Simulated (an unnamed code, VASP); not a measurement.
**TaCo2 in two plane-wave programs**

One calculation is typed for both programs; each brings its own data sets. How far apart do they land? Of the first pair: The two relaxations start from unlike cells of this crystal (the structure described is the unnamed code's start), so only their ends are compared.

Calculated with the unnamed code; plane waves, with VASP 6.6.1 beside it; PBEsol and PBEsol, DFT+U.

**1. Set-up**

Symmetry: Fd-3m, No. 227, cubic system. Conventional cell: a = 6.710 Å, b = 6.710 Å, c = 6.710 Å, α = 90.00°, β = 90.00°, γ = 90.00°. Ta has 12 Co at 2.78 Å and 4 Ta at 2.91 Å nearest. Nearest to Co lie 6 Co at 2.37 Å and 6 Ta at 2.78 Å. Farther neighbours are not listed.

**2. The unnamed code: relaxation of cell and atoms, PBEsol**

The unnamed code runs on its default PAW (the set named soft_2) files.

The relaxed volume is the usual yardstick between codes: in a stiff, nearly cubic crystal its relative difference is about their pressure difference at one cell divided by the bulk modulus.

Input file input.yaml:

```yaml
crystal:
  lattice:
    - [0.0, 3.355, 3.355]
    - [3.355, 0.0, 3.355]
    - [3.355, 3.355, 0.0]
  atoms:
    - { symbol: Ta, position: [0.0, 0.0, 0.0] }
    - { symbol: Ta, position: [0.25, 0.25, 0.25] }
    - { symbol: Co, position: [0.625, 0.625, 0.625], spin: 3.0 }
    - { symbol: Co, position: [0.125, 0.625, 0.625], spin: 3.0 }
    - { symbol: Co, position: [0.625, 0.625, 0.125], spin: 3.0 }
    - { symbol: Co, position: [0.625, 0.125, 0.625], spin: 3.0 }
kpoints:
  mp_grid: { grid: [8, 8, 8] }
hamiltonian:
  xc: pbesol
scf:
  occupations: { method: gaussian, width: 0.1 }
output:
  forces: true
  stress: true
  eigenvalues: true
  populations: true
magnetization:
  spin_polarized: true
relax:
  adjacent_minimum: "off"
  f_tol: 0.005
  max_steps: 60
  cell: { stress_tol: 0.03 }
```

Launch:

```console
$ dft run input.yaml --threads 4 --pin off --max-ram 16384MiB --backend cpu --events-out ev --progress --plain --runs-dir out
```

Numbers of over 12 decimals in the logs are rounded to 6 here.

The program printed:

```text
Engine: dft, aarch64-unknown-linux-gnu
Pseudopotentials: kind: paw
Pseudopotential: Ta, paw, valence charge 13, recommended cutoff 420 eV (normal), Ta.paw
Pseudopotential: Co, paw, valence charge 17, recommended cutoff 420 eV (normal), Co.paw
Functional definition: PBEsol
  exchange = pbesol_x
  correlation = pbesol_c
Crystal: 6 atoms, lattice volume = 75.528 Å³
Basis set: ecut = 420 eV, 1459 PW (Γ), exchange–correlation on 64×64×64 points (8 copies of the dense FFT grid, shifted against one another)
Bands: 64, of which v1, the nominal top of the filled ones, is band 47 counted from 1 (46 counted from 0)
Symmetry: 48 space group operations
Space group: Fd-3m (ITA 227), of the structure as read, at distance tolerance 4.2e-5 Å
Magnetic group: BNS 227.128 (UNI 1630), of the structure as read, at distance tolerance 4.2e-5 Å
k-points: 29 of 512
Non-local potential: Ta, projectors of the file, l = 0: 3, l = 1: 2, l = 2: 2, l = 3: 1
Non-local potential: Co, projectors of the file, l = 0: 3, l = 1: 2, l = 2: 3, l = 3: 1
PAW form: soft (Blöchl's): semilocal exchange-correlation on the pseudo side does not see the compensation charge
PAW frozen core: Ta, regenerated for the run's functional, and the local potential with it (the file was generated under x = pbe(κ = 0.804, μ = 0.219515), c = pbe(β = 0.066725))
PAW frozen core: Co, regenerated for the run's functional, and the local potential with it (the file was generated under x = pbe(κ = 0.804, μ = 0.219515), c = pbe(β = 0.066725))
PAW one-centre angular grid: Ta, 590 points (default); XC on 64 Gauss nodes
PAW one-centre angular grid: Co, 590 points (default); XC on 64 Gauss nodes
Initial density: superposition of atomic densities (chi_scale 0.1, normalization cell)
Starting moments: Σ|m| = 12 μB on 4 of 6 sites
Initial wavefunctions: pseudopotential atomic-orbital guess
Functional: x = pbesol(κ = 0.804, μ = 0.123457), c = pbesol(β = 0.046)
SCF iter   1: F=—  HF=-39984.382755 eV  |F-HF|=—  |Δ(HF+E_count)|=         —  Δρ=1.08e-1 (↑1.08e-1 ↓5.05e-2)  dr2=1.01e1  dr2_m=1.10e0  M=9.489 μB ∫|m|=9.721 μB  β_m=0.30  ethr=3.10e-3  ⟨swp⟩=5.7  Hψ=11330  notcnv=0  defer=44
Mixer restart at iter 1: flushing history
preconditioner: auto → Kerker (q_TF=auto, 2.830 Å⁻¹)  [metal: Δε(μ)=0.005 eV  Ē_g=8.140 eV  σ=0.100 eV  W_gap=0.03  n_scr=26 (ndim 8)  ℏωp=29.0 eV  f_vac=0.000  D(μ)=12.07/eV (n_scr^D=180)]
spin=Collinear: Kerker preconditioning applied to the charge; magnetization (m = ρ↑ − ρ↓) channel mixes plain (no charge-response kernel on spin).
SCF iter   2: F=—  HF=-39980.817218 eV  |F-HF|=—  |Δ(HF+E_count)|=    3.57e0  Δρ=5.46e-2 (↑5.46e-2 ↓4.71e-2)  dr2=1.56e0  dr2_m=1.52e0  M=8.380 μB ∫|m|=8.810 μB  β_m=0.38  ethr=3.10e-3  ⟨swp⟩=2.5  Hψ=6177  notcnv=0  defer=417
SCF iter   3: F=—  HF=-39982.111544 eV  |F-HF|=—  |Δ(HF+E_count)|=    1.29e0  Δρ=6.27e-2 (↑4.51e-2 ↓6.27e-2)  dr2=1.83e0  dr2_m=1.84e0  M=7.344 μB ∫|m|=8.082 μB  β_m=0.35  ethr=1.66e-3  ⟨swp⟩=2.0  Hψ=4339  notcnv=0  defer=417
SCF iter   4: F=—  HF=-39983.765006 eV  |F-HF|=—  |Δ(HF+E_count)|=    1.65e0  Δρ=5.78e-2 (↑3.97e-2 ↓5.78e-2)  dr2=1.47e0  dr2_m=1.55e0  M=6.509 μB ∫|m|=7.474 μB  β_m=0.16  ethr=1.66e-3  ⟨swp⟩=2.1  Hψ=4422  notcnv=0  defer=420
SCF iter   5: F=—  HF=-39984.614165 eV  |F-HF|=—  |Δ(HF+E_count)|=   8.49e-1  Δρ=4.32e-2 (↑4.32e-2 ↓2.48e-2)  dr2=6.14e-1  dr2_m=6.89e-1  M=6.294 μB ∫|m|=7.211 μB  β_m=0.26  ethr=1.56e-3  ⟨swp⟩=2.1  Hψ=4509  notcnv=0  defer=406
SCF iter   6: F=—  HF=-39985.975268 eV  |F-HF|=—  |Δ(HF+E_count)|=    1.36e0  Δρ=3.37e-2 (↑3.37e-2 ↓1.12e-2)  dr2=3.66e-1  dr2_m=2.69e-1  M=4.774 μB ∫|m|=6.003 μB  β_m=0.85  ethr=6.53e-4  ⟨swp⟩=2.6  Hψ=6062  notcnv=0  defer=383
SCF iter   7: F=—  HF=-39986.303821 eV  |F-HF|=—  |Δ(HF+E_count)|=         —  Δρ=6.35e-2 (↑6.35e-2 ↓3.74e-2)  dr2=4.15e-1  dr2_m=1.70e0  M=0.947 μB ∫|m|=2.114 μB  β_m=1.00  ethr=3.90e-4  ⟨swp⟩=2.9  Hψ=6779  notcnv=0  defer=381
Mixer restart at iter 7: flushing history
SCF iter   8: F=—  HF=-39986.586856 eV  |F-HF|=—  |Δ(HF+E_count)|=   2.83e-1  Δρ=6.88e-3 (↑6.88e-3 ↓6.15e-3)  dr2=2.50e-1  dr2_m=4.28e-3  M=1.296 μB ∫|m|=1.905 μB  β_m=0.85  ethr=5.32e-5  ⟨swp⟩=2.8  Hψ=8246  notcnv=0  defer=399
[...]
SCF iter  10: F=—  HF=-39986.554029 eV  |F-HF|=—  |Δ(HF+E_count)|=   4.69e-3  Δρ=2.09e-2 (↑1.13e-2 ↓2.09e-2)  dr2=4.30e-1  dr2_m=1.72e-2  M=1.260 μB ∫|m|=1.644 μB  β_m=0.64  ethr=5.32e-5  ⟨swp⟩=2.4  Hψ=7190  notcnv=0  defer=408
SCF iter  11: F=—  HF=-39986.516717 eV  |F-HF|=—  |Δ(HF+E_count)|=   3.73e-2  Δρ=6.51e-3 (↑1.08e-3 ↓6.51e-3)  dr2=2.03e-2  dr2_m=6.91e-3  M=1.299 μB ∫|m|=1.644 μB  β_m=0.53  ethr=5.32e-5  ⟨swp⟩=2.0  Hψ=7597  notcnv=0  defer=407
[...]
iter 1 solved again at ethr=3.34e-8 eV; its pass at ethr=3.10e-3 eV (dr2=3.14e-5 eV) is discarded
SCF iter   1: F=—  HF=-39986.578566 eV  |F-HF|=—  |Δ(HF+E_count)|=         —  Δρ=3.58e-6 (↑3.58e-6 ↓2.45e-6)  dr2=1.14e-9  dr2_m=5.68e-9  M=1.028 μB ∫|m|=1.207 μB  β_m=0.65  ethr=3.34e-8  ⟨swp⟩=4.0  Hψ=24048  notcnv=0
eigensolver tolerance schedule: the retry pair's looser diagonalisation over-reported the residual by 27571.34 of it (diagonalisation noise at 0.42 of the residual, at the tolerance the schedule requests for it); recorded, not acted on — ethr = c·dr2/N_el stays at c = 1.0e-1
preconditioner: auto → Kerker (q_TF=auto, 2.104 Å⁻¹)  [metal: Δε(μ)=0.023 eV  Ē_g=7.548 eV  σ=0.100 eV  W_gap=0.13  n_scr=14 (ndim 8)  ℏωp=29.4 eV  f_vac=0.000  D(μ)=8.31/eV (n_scr^D=112)]
spin=Collinear: Kerker preconditioning applied to the charge; magnetization (m = ρ↑ − ρ↓) channel mixes plain (no charge-response kernel on spin).
SCF iter   2: F=—  HF=-39986.578569 eV  |F-HF|=—  |Δ(HF+E_count)|=   3.89e-6  Δρ=1.68e-6 (↑1.68e-6 ↓5.62e-7)  dr2=1.45e-9  dr2_m=3.57e-10  M=1.028 μB ∫|m|=1.207 μB  β_m=0.39  ethr=1.21e-12  ⟨swp⟩=3.2  Hψ=8851  notcnv=0
SCF iter   3: F=—  HF=-39986.578569 eV  |F-HF|=—  |Δ(HF+E_count)|=  9.46e-11  Δρ=7.63e-7 (↑7.63e-7 ↓4.98e-7)  dr2=1.31e-10  dr2_m=2.12e-10  M=1.028 μB ∫|m|=1.207 μB  β_m=0.39  ethr=1.21e-12  ⟨swp⟩=2.2  Hψ=5525  notcnv=0
SCF iter   4: F=—  HF=-39986.578569 eV  |F-HF|=—  |Δ(HF+E_count)|=  8.73e-11  Δρ=5.20e-7 (↑5.20e-7 ↓2.62e-7)  dr2=9.50e-11  dr2_m=7.69e-11  M=1.028 μB ∫|m|=1.207 μB  β_m=0.68  ethr=1.00e-12  ⟨swp⟩=1.0  Hψ=3712  notcnv=0
SCF iter   5: F=—  HF=-39986.578569 eV  |F-HF|=—  |Δ(HF+E_count)|=  1.16e-10  Δρ=3.48e-7 (↑3.48e-7 ↓1.17e-7)  dr2=8.35e-11  dr2_m=2.04e-11  M=1.028 μB ∫|m|=1.207 μB  β_m=0.84  ethr=1.00e-12  ⟨swp⟩=1.0  Hψ=3712  notcnv=0
SCF iter   6: F=—  HF=-39986.578569 eV  |F-HF|=—  |Δ(HF+E_count)|=  1.31e-10  Δρ=8.99e-8 (↑5.12e-8 ↓8.99e-8)  dr2=1.51e-12  dr2_m=2.61e-12  M=1.028 μB ∫|m|=1.207 μB  β_m=0.78  ethr=1.00e-12  ⟨swp⟩=2.0  Hψ=4509  notcnv=0
SCF iter   7: F=-39986.578569 eV  HF=-39986.578569 eV  |F-HF|=0.00e0  |Δ(HF+E_count)|=  1.46e-11  Δρ=2.65e-8 (↑2.65e-8 ↓1.47e-8)  dr2=6.35e-13  dr2_m=4.88e-14  M=1.028 μB ∫|m|=1.207 μB  ethr=1.00e-12  ⟨swp⟩=4.0  Hψ=14022  notcnv=0
SCF 6 converged in 7 iterations: F = -39986.578569 eV  dr2 = 6.35e-13
  greatest PAW one-centre occupation: 1.000 electrons in one spin orbital (limit 2), on the Co atom at site 2 (counted from 0), in its partial waves of l = 0
relax step   6: F+E_penalty+E_count = -39986.57856941 eV  Δ(F+E_penalty+E_count) = -9.168e-9 eV  max|allowed force component| = 2.853e-17 eV/Å  Δτ_max = 0.0000 Å  P = -0.001 GPa  Ω = 73.279 Å³  stress off target by 5.68e-4 GPa  SCF on the basis re-selected at this cell (its energy is not comparable with the rows above)  (7 SCF iters)
basis re-selected at this cell: Δ(F+E_penalty+E_count) = -9.168e-9 eV, ΔP = -0.000 GPa vs the last step (what re-selecting the basis moved, of the pressure what is left beyond the Pulay correction that the steps carried, after the strain that the cell walked since its last selection, with what the two solves' SCF thresholds leave and, on support functions, any second-order correction that the steps lacked; it is no m [...]
SCF converged after 7 iterations
Magnetization: 1.0277 μB (47.5139 up, 46.4861 down)
Absolute magnetization: 1.2072 μB (∫|ρ↑−ρ↓|, with the PAW one-centre terms)
Spin contamination: 0.0249 ħ² per cell (⟨S²⟩ above its minimum at these occupations)
Per-site moments (μB) at R_I (Å): [(-0.027206, 1.135996), (-0.027206, 1.135996), (0.276169, 0.968781), (0.276169, 0.968781), (0.276169, 0.968781), (0.276169, 0.968781)]
Free energy (F): -39986.578569 eV
Harris-Foulkes:  -39986.578569 eV  (|F-HF|=0.00e0)
Internal energy: -39986.537037 eV  (E = F + TS)
E sigma→0 (E₀):  -39986.557803 eV
Entropy (-TS):   -0.041532 eV (-6.922 meV/atom)
Fermi energy:    20.579660 eV
--- Per-component energies (eV) ---
  E_band       = -1023.606551
  E_kinetic    = 2563.714858
  E_local      = -13475.771292  (includes V_loc(G=0)·N_el)
  E_nonlocal   = 1844.520796
  E_hartree    = 5725.187788
  E_xc         = -1072.218946
  E_vxc        = -1235.319134  (∫ρ·V_xc dr)
  E_paw        = -22469.656471  (= ΣΔE_a)
  E_vpaw       = -2171.127654  (= ΣTr[D̂ρ^β])
  E_aug_tail   = 0.000404  (compensation charges beyond the density's cutoff)
  E_ewald      = -13103.495142
  E_core_change = 1.180970  (= ΣΔE_core)
  E_smearing   = -0.041532  (= −TS)
  E_closure    = 0.000000  (closes the sum)
  Σ components = -39986.578569   (vs F -39986.578569, Δ=0.00e0)
--- Forces (eV/Å), atoms counted from 1 ---
  atom   1  Ta    -0.00000000     0.00000000     0.00000000
  atom   2  Ta     0.00000000    -0.00000000    -0.00000000
  atom   3  Co     0.00000000    -0.00000000    -0.00000000
  atom   4  Co     0.00000000    -0.00000000    -0.00000000
  atom   5  Co     0.00000000    -0.00000000     0.00000000
  atom   6  Co     0.00000000    -0.00000000     0.00000000
  max |Σ_I F_I| component: 1.39e-17 eV/Å
--- Stress (GPa, compression-positive) ---
       -0.000568       0.000000       0.000000
        0.000000      -0.000568       0.000000
        0.000000       0.000000      -0.000568
  P = ⅓ Tr σ = -0.0006 GPa (-0.006 kbar)
--- Band table (eV; the first three rows and the last of 58) ---
  k-point 0 ↑: bands = [... 43 lower, 19.6662, 19.7588, 19.7588, 19.7588, 21.1930, 21.1930, 21.1930, 21.5248, ... 13 higher]
  k-point 1 ↑: bands = [... 43 lower, 19.7072, 19.7489, 19.9131, 19.9131, 20.5334, 21.1914, 21.1914, 21.1929, ... 13 higher]
  k-point 2 ↑: bands = [... 43 lower, 19.7586, 19.7586, 20.0429, 20.2442, 20.2442, 20.9432, 20.9432, 21.1929, ... 13 higher]
  k-point 28 ↓: bands = [... 43 lower, 19.5968, 20.4188, 20.4188, 20.7604, 20.7604, 21.4526, 21.4526, 21.7928, ... 13 higher]
--- Relaxed structure (4 steps of the walk, 4 accepted, 2 SCFs on fresh bases) ---
  F+E_penalty+E_count = -39986.57856941 eV   max|allowed force component| = 2.853e-17 eV/Å   (the final SCF, on the basis selected at the relaxed cell)
  cell:  # Å, volume = 73.2790 Å³
    - [0, 3.321365, 3.321365]
    - [3.321365, 0, 3.321365]
    - [3.321365, 3.321365, 0]
  atoms:
    - { symbol: Ta, position: [0, 0, 0] }
    - { symbol: Ta, position: [0.25, 0.25, 0.25] }
    - { symbol: Co, position: [0.625, 0.625, 0.625] }
    - { symbol: Co, position: [0.125, 0.625, 0.625] }
    - { symbol: Co, position: [0.625, 0.625, 0.125] }
    - { symbol: Co, position: [0.625, 0.125, 0.625] }
--- Löwdin populations: 6 sites ---
  site symbol       q [e]    m [muB]
     0     Ta     13.0151    -0.0268
     1     Ta     13.0151    -0.0268
     2     Co     16.7330     0.2729
     3     Co     16.7330     0.2729
     4     Co     16.7330     0.2729
     5     Co     16.7330     0.2729
  spilling = 0.011040 (of n_electrons = 94.000000)
```

Elapsed: 35 s, on 4 threads of Arm Neoverse V2, shared host; peak memory 0.59 GiB.

The column dr2 measures how far the density is from self-consistency, as an energy; F and HF (Harris–Foulkes) agree once it is small.

[end of part 1 of 3]

[Lines on the potential files, build, host, timing and source positions are cut from VASP's logs without a mark.]

[Logs are printed without paths, hosts, clocks, repeated set-up lines and the standing remarks that a program may print on its own settings, such as how far it seeks lower states.]

[Hosts, paths, dates, database ids (printed as entryN), source tags and the programs' standing remarks are cut or masked in the printed files.]

[VASP runs that did not converge can be left out without a line of their own.]
